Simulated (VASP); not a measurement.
# PbIF (P4/nmm) in VASP: single point with r2SCAN

Aim: the single point of PbIF with r2SCAN.

All numbers are computed with VASP 6.6.1; they aren't measurements. Logs are shortened: lines on timing, memory, paths and dates and some standing lists are left out, and cuts for length are marked.

### Step 1. Starting point

The structure is tetragonal, space group P4/nmm (No. 129). The conventional cell has a = 4.249 Å, b = 4.249 Å, c = 8.824 Å, α = 90.00°, β = 90.00°, γ = 90.00°. Around Pb (site symmetry 4mm) lie 4 F at 2.57 Å. I (site symmetry 4mm) has 4 Pb at 3.37 Å and 4 F at 3.65 Å as nearest neighbours. Around F (site symmetry -4m2) lie 4 Pb at 2.57 Å.

### Step 2. Single point, r2SCAN

The input, POSCAR:

```
PbIF
1.0
    4.2488144500      0.0000000000      0.0000000000
    0.0000000000      4.2488144500      0.0000000000
    0.0000000000      0.0000000000      8.8237048900
Pb I F
2 2 2
Direct
    0.2500000000      0.2500000000      0.1639200000
    0.7500000000      0.7500000000      0.8360800000
    0.2500000000      0.2500000000      0.6629700000
    0.7500000000      0.7500000000      0.3370300000
    0.7500000000      0.2500000000      0.0000000000
    0.2500000000      0.7500000000      0.0000000000
```

The input, INCAR.step1:

```
SYSTEM = PbIF
PREC = Accurate ; ENCUT = 520
ISMEAR = 1 ; SIGMA = 0.0997
LREAL = .FALSE. ; LASPH = .TRUE.
NELM = 100 ; NBANDS = 37
GGA = PE ; ALGO = Normal
EDIFF = 1E-4 ; LWAVE = .TRUE.
LCHARG = .FALSE.
```

The input, INCAR.step2:

```
SYSTEM = PbIF
PREC = Accurate ; ENCUT = 520
EDIFF = 1E-6 ; ISMEAR = 1
SIGMA = 0.0997 ; LREAL = .FALSE.
LASPH = .TRUE. ; NELM = 100
ALGO = Normal ; ISIF = 2
LWAVE = .FALSE. ; LCHARG = .FALSE.
METAGGA = R2SCAN ; LMIXTAU = .TRUE.
NBANDS = 37 ; ISTART = 1
```

The input, KPOINTS:

```
regular mesh
0
G
  6 6 3
  0 0 0
```

Potentials or basis: VASP PAW PBE potentials, release 64 (Pb_d, I, F).

Launch:

```bash
cat potpaw_PBE.64/Pb_d/POTCAR potpaw_PBE.64/I/POTCAR potpaw_PBE.64/F/POTCAR > POTCAR
cp INCAR.step1 INCAR
mpirun -np 1 vasp_std > vasp.out
cp INCAR.step2 INCAR
mpirun -np 1 vasp_std > vasp.out
```

OUTCAR:

```text
SYSTEM = PbIF
   PREC = Accurate
   ENCUT = 520
   EDIFF = 1E-6
   ISMEAR = 1
   LREAL = .FALSE.
   LASPH = .TRUE.
   NELM = 100
   ISIF = 2
   METAGGA = R2SCAN
   ISTART = 1

 ion  position               nearest neighbor table
   1  0.250  0.250  0.164-   5 2.57   6 2.57   6 2.57   5 2.57   4 3.37   4 3.37   4 3.37   4 3.37

   2  0.750  0.750  0.836-   5 2.57   6 2.57   5 2.57   6 2.57   3 3.37   3 3.37   3 3.37   3 3.37

   3  0.250  0.250  0.663-   2 3.37   2 3.37   2 3.37   2 3.37
   4  0.750  0.750  0.337-   1 3.37   1 3.37   1 3.37   1 3.37
   5  0.750  0.250  0.000-   1 2.57   2 2.57   2 2.57   1 2.57
   6  0.250  0.750  0.000-   1 2.57   2 2.57   1 2.57   2 2.57

  LATTYP: Found a simple tetragonal cell.
 ALAT       =     4.2488144500
 C/A-ratio  =     2.0767451706

  Lattice vectors:

 A1 = (   4.2488144500,   0.0000000000,   0.0000000000)
 A2 = (   0.0000000000,   4.2488144500,   0.0000000000)
 A3 = (   0.0000000000,   0.0000000000,   8.8237048900)

Analysis of symmetry for initial positions (statically):
=====================================================================
 Subroutine PRICEL returns:
 Original cell was already a primitive cell.

 Routine SETGRP: Setting up the symmetry group for a
 simple tetragonal supercell.

 Subroutine GETGRP returns: Found 16 space group operations
 (whereof  4 operations were pure point group operations)
 out of a pool of 16 trial point group operations.

The static configuration has the point symmetry C_2h.
 The point group associated with its full space group is D_4h.

Analysis of symmetry for dynamics (positions and initial velocities):
=====================================================================
 Subroutine PRICEL returns:
 Original cell was already a primitive cell.

 Routine SETGRP: Setting up the symmetry group for a
 simple tetragonal supercell.

 Subroutine GETGRP returns: Found 16 space group operations
 (whereof  4 operations were pure point group operations)
 out of a pool of 16 trial point group operations.

The dynamic configuration has the point symmetry C_2h.
 The point group associated with its full space group is D_4h.

 Subroutine INISYM returns: Found 16 space group operations
 (whereof  4 operations are pure point group operations),
 and found     1 'primitive' translations

----------------------------------------------------------------------------------------

                                     Primitive cell

  volume of cell :     159.2893

  direct lattice vectors                    reciprocal lattice vectors
     4.248814450  0.000000000  0.000000000     0.235359772  0.000000000  0.000000000
     0.000000000  4.248814450  0.000000000     0.000000000  0.235359772  0.000000000
     0.000000000  0.000000000  8.823704890     0.000000000  0.000000000  0.113331079

  length of vectors
     4.248814450  4.248814450  8.823704890     0.235359772  0.235359772  0.113331079

  position of ions in fractional coordinates (direct lattice)
     0.250000000  0.250000000  0.163920000
     0.750000000  0.750000000  0.836080000
     0.250000000  0.250000000  0.662970000
     0.750000000  0.750000000  0.337030000
     0.750000000  0.250000000  0.000000000
     0.250000000  0.750000000  0.000000000

  ion indices of the primitive-cell ions
   primitive index   ion index
                 1           1
                 2           2
                 3           3
                 4           4
                 5           5
                 6           6

----------------------------------------------------------------------------------------

 KPOINTS: regular mesh

Automatic generation of k-mesh.
 Grid dimensions read from file:
 generate k-points for:    6    6    3

 Generating k-lattice:

  Cartesian coordinates                     Fractional coordinates (reciprocal lattice)
     0.039226629  0.000000000  0.000000000     0.166666667  0.000000000  0.000000000
     0.000000000  0.039226629  0.000000000     0.000000000  0.166666667  0.000000000
     0.000000000  0.000000000  0.037777026     0.000000000  0.000000000  0.333333333

  Length of vectors
     0.039226629  0.039226629  0.037777026

  Shift w.r.t. Gamma in fractional coordinates (k-lattice)
     0.000000000  0.000000000  0.000000000

 Subroutine IBZKPT returns following result:
 ===========================================

 Found     20 irreducible k-points:

 Following reciprocal coordinates:
            Coordinates               Weight
  0.000000  0.000000  0.000000      1.000000
  0.166667  0.000000  0.000000      4.000000
  0.333333  0.000000  0.000000      4.000000
  0.500000  0.000000  0.000000      2.000000
  0.166667  0.166667  0.000000      4.000000
  0.333333  0.166667  0.000000      8.000000
[... 12 lines left out ...]
  0.500000  0.333333  0.333333      8.000000
  0.500000  0.500000  0.333333      2.000000
   k-points           NKPTS =     20   k-points in BZ     NKDIM =     20   number of bands    NBANDS=     37
   number of dos      NEDOS =    301   number of ions     NIONS =      6
   total plane-waves  NPLWV =  71680
   dimension x,y,z NGX =    32 NGY =   32 NGZ =   70
   dimension x,y,z NGXF=    64 NGYF=   64 NGZF=  140
   ions per type =               2   2   2
   NGX,Y,Z   is equivalent  to a cutoff of  12.52, 12.52, 13.19 a.u.
   NGXF,Y,Z  is equivalent  to a cutoff of  25.04, 25.04, 26.38 a.u.
 SYSTEM =  PbIF
   PREC   = accura    normal or accurate (medium, high low for compatibility)
   ISTART =      1    job   : 0-new  1-cont  2-samecut
   ICHARG =      0    charge: 1-file 2-atom 10-const
   ISPIN  =      1    spin polarized calculation?
   LNONCOLLINEAR =      F non collinear calculations
   LSORBIT =      F    spin-orbit coupling
   LASPH  =      T    aspherical Exc in radial PAW
   ENCUT  =  520.0 eV  38.22 Ry    6.18 a.u.   7.90  7.90 16.41*2*pi/ulx,y,z
   NELM   =    100;   NELMIN=  2; NELMDL=  0     # of ELM steps
   EDIFF  = 0.1E-05   stopping-criterion for ELM
   LREAL  =      F    real-space projection
   EDIFFG = 0.1E-04   stopping-criterion for IOM
   NSW    =      0    number of steps for IOM
   IBRION =     -1    ionic relax: 0-MD 1-quasi-New 2-CG
   NFREE  =      0    steps in history (QN), initial steepest desc. (CG)
   ISIF   =      2    stress and relaxation
   ISYM   =      2    0-nonsym 1-usesym 2-fastsym
   POTIM  = 0.5000    time-step for ionic-motion
   TEBEG  =    0.0;   TEEND  =   0.0 temperature during run
   PSTRESS=    0.0 pullay stress
   NELECT =      56.0000    total number of electrons
   NUPDOWN=      -1.0000    fix difference up-down
   EMIN   =  10.00;   EMAX   =-10.00  energy-range for DOS
   EFERMI =   0.00;   METHOD = LEGACY
   ISMEAR =     1;   SIGMA  =   0.10  broadening in eV -4-tet -1-fermi 0-gaus
   EFERMI_NEDOS =   21; number of points for ismear=-14 and -15
   IALGO  =     38    algorithm
   IMIX   =      4    mixing-type and parameters
     AMIX     =   0.40;   BMIX     =  1.00
     AMIX_MAG =   1.60;   BMIX_MAG =  1.00
  volume/ion in A,a.u.               =      26.55       179.16
  Fermi-wavevector in a.u.,A,eV,Ry     =   1.155426  2.183438 18.163892  1.335008
  Thomas-Fermi vector in A             =   2.292054
   LORBIT       =      0    0 simple, 1 ext, 2 COOP (PROOUT), +10 PAW based schemes
   METAGGA = R2SCAN    functional components
   LHFCALC =     F    Hartree Fock is set to
   AEXX    =    0.0000 exact exchange contribution
   IVDW    =     0    specifies the selected vdW correction
   LEPSILON=     F    determine dielectric tensor
   LRPA    =     F    only Hartree local field effects (RPA)
 non-spin polarized calculation
 Methfessel and Paxton  Order N= 1 SIGMA  =   0.10
  energy-cutoff  :      520.00
  volume of cell :      159.29
 maximum number of plane-waves:      4311
 NGX is ok and might be reduce to    32
   NGX = 15   NGY = 15   NGZ = 33

 number of electron      55.9999995 magnetization

 Free energy of the ion-electron system (eV)
  ---------------------------------------------------
  ext. energy  EPLUGINS =         0.00000000
  ---------------------------------------------------
  free energy    TOTEN  =      -177.87292664 eV

  energy without entropy =     -177.87320663  energy(sigma->0) =     -177.87301997

 E-fermi :   3.5598     XC(G=0):  -9.6408

 val. band max:        3.4872777209   @ k =   0.0000   0.0000   0.3333
 cond. band min:       5.7848870449   @ k =   0.0000   0.0000   0.3333
 fundamental gap:      2.2976093240
 Fermi energy:         3.5597984176

 k-point     1 :       0.0000    0.0000    0.0000
  band No.  band energies     occupation
      1     -20.4508      2.00000
      2     -20.1363      2.00000
      3     -13.2243      2.00000
      4     -13.2142      2.00000
      5     -13.2142      2.00000
      6     -13.2024      2.00000
[... 29 lines left out ...]
     36      10.7842      0.00000
     37      11.4892      0.00000

 k-point     2 :       0.1667    0.0000    0.0000
  band No.  band energies     occupation
      1     -20.4284      2.00000
      2     -20.1561      2.00000
      3     -13.2220      2.00000
      4     -13.2117      2.00000
      5     -13.2091      2.00000
      6     -13.2025      2.00000
[... 29 lines left out ...]
     36      11.4121      0.00000
     37      11.4595      0.00000

 k-point     3 :       0.3333    0.0000    0.0000
  band No.  band energies     occupation
      1     -20.3685      2.00000
      2     -20.2114      2.00000
      3     -13.2183      2.00000
      4     -13.2059      2.00000
      5     -13.2056      2.00000
      6     -13.1903      2.00000
[... 29 lines left out ...]
     36      11.6375      0.00000
     37      12.0276      0.00000

 k-point     4 :       0.5000    0.0000    0.0000
  band No.  band energies     occupation
      1     -20.2888      2.00000
      2     -20.2888      2.00000
      3     -13.2120      2.00000
      4     -13.2120      2.00000
      5     -13.1983      2.00000
      6     -13.1983      2.00000
[... 29 lines left out ...]
     36      11.2736      0.00000
     37      11.9950      0.00000
[... 523 lines left out ...]
      1     -20.3236      2.00000
      2     -20.2450      2.00000
      3     -13.2059      2.00000
      4     -13.1965      2.00000
      5     -13.1838      2.00000
      6     -13.1823      2.00000
[... 29 lines left out ...]
     36      12.7934      0.00000
     37      13.0958      0.00000

 k-point    19 :       0.5000    0.3333    0.3333
  band No.  band energies     occupation
      1     -20.2824      2.00000
      2     -20.2824      2.00000
      3     -13.2019      2.00000
      4     -13.2019      2.00000
      5     -13.1805      2.00000
      6     -13.1805      2.00000
[... 29 lines left out ...]
     36      12.4671      0.00000
     37      13.2824      0.00000

 k-point    20 :       0.5000    0.5000    0.3333
  band No.  band energies     occupation
      1     -20.2803      2.00000
      2     -20.2803      2.00000
      3     -13.2048      2.00000
      4     -13.2048      2.00000
      5     -13.1778      2.00000
      6     -13.1778      2.00000
[... 29 lines left out ...]
     36      12.8144      0.00000
     37      13.6460      0.00000

------------------------ aborting loop because EDIFF is reached ----------------------------------------

  FORCE on cell =-STRESS in cart. coord.  units (eV):
  Direction    XX          YY          ZZ          XY          YZ          ZX
  --------------------------------------------------------------------------------------
  -------------------------------------------------------------------------------------
  Total       -0.0662793     -0.0662793      0.2517497     -0.0000000     -0.0000000     -0.0000000
  in kB       -0.6666568     -0.6666568      2.5321715     -0.0000000     -0.0000000     -0.0000000
  external PRESSURE =       0.3996193 kB  Pullay stress =       0.0000000 kB

 VOLUME and BASIS-vectors are now :
 -----------------------------------------------------------------------------
  energy-cutoff  :      520.00
  volume of cell :      159.29
      direct lattice vectors                 reciprocal lattice vectors
     4.248814450  0.000000000  0.000000000     0.235359772  0.000000000  0.000000000
     0.000000000  4.248814450  0.000000000     0.000000000  0.235359772  0.000000000
     0.000000000  0.000000000  8.823704890     0.000000000  0.000000000  0.113331079

 POSITION                                       TOTAL-FORCE (eV/Angst)
 -----------------------------------------------------------------------------------
      1.06220      1.06220      1.44638         0.000000      0.000000     -0.127933
      3.18661      3.18661      7.37732        -0.000000      0.000000      0.127933
      1.06220      1.06220      5.84985         0.000000      0.000000      0.047627
      3.18661      3.18661      2.97385        -0.000000     -0.000000     -0.047627
      3.18661      1.06220      0.00000         0.000000     -0.000000      0.000000
      1.06220      3.18661      0.00000        -0.000000      0.000000      0.000000
 -----------------------------------------------------------------------------------
    total drift:                                0.000000     -0.000000     -0.000000

  FREE ENERGIE OF THE ION-ELECTRON SYSTEM (eV)
  ---------------------------------------------------
  free  energy   TOTEN  =      -177.8729266369 eV

  energy  without entropy=     -177.8732066326  energy(sigma->0) =     -177.87301997
```

Wall time 6 min (1 thread of Intel Xeon Platinum 8259CL at 2.50GHz (Skylake/Cascade Lake), shared host); peak memory 0.35 GiB.

What came out:

* Free energy: -177.8729 eV
* Pressure: 0.0 GPa
* Largest force: 0.128 eV/Å
* Band gap on the k mesh: 2.30 eV, direct

Forces on the atoms (eV/Å):
```
Pb   0.000  0.000 -0.128
Pb   0.000  0.000  0.128
I    0.000  0.000  0.048
I    0.000  0.000 -0.048
F    0.000  0.000  0.000
F    0.000  0.000  0.000
```

Caveat: the PAW data sets were made with another functional, which shifts forces and pressure a little; spin-orbit coupling is left out, which as a rule narrows the gap of such compounds by several tenths of an eV; an odd mesh through Γ misses points on the zone boundary, where band edges often lie. r2SCAN opens gaps a little over a GGA but as a rule still falls short of measured ones.
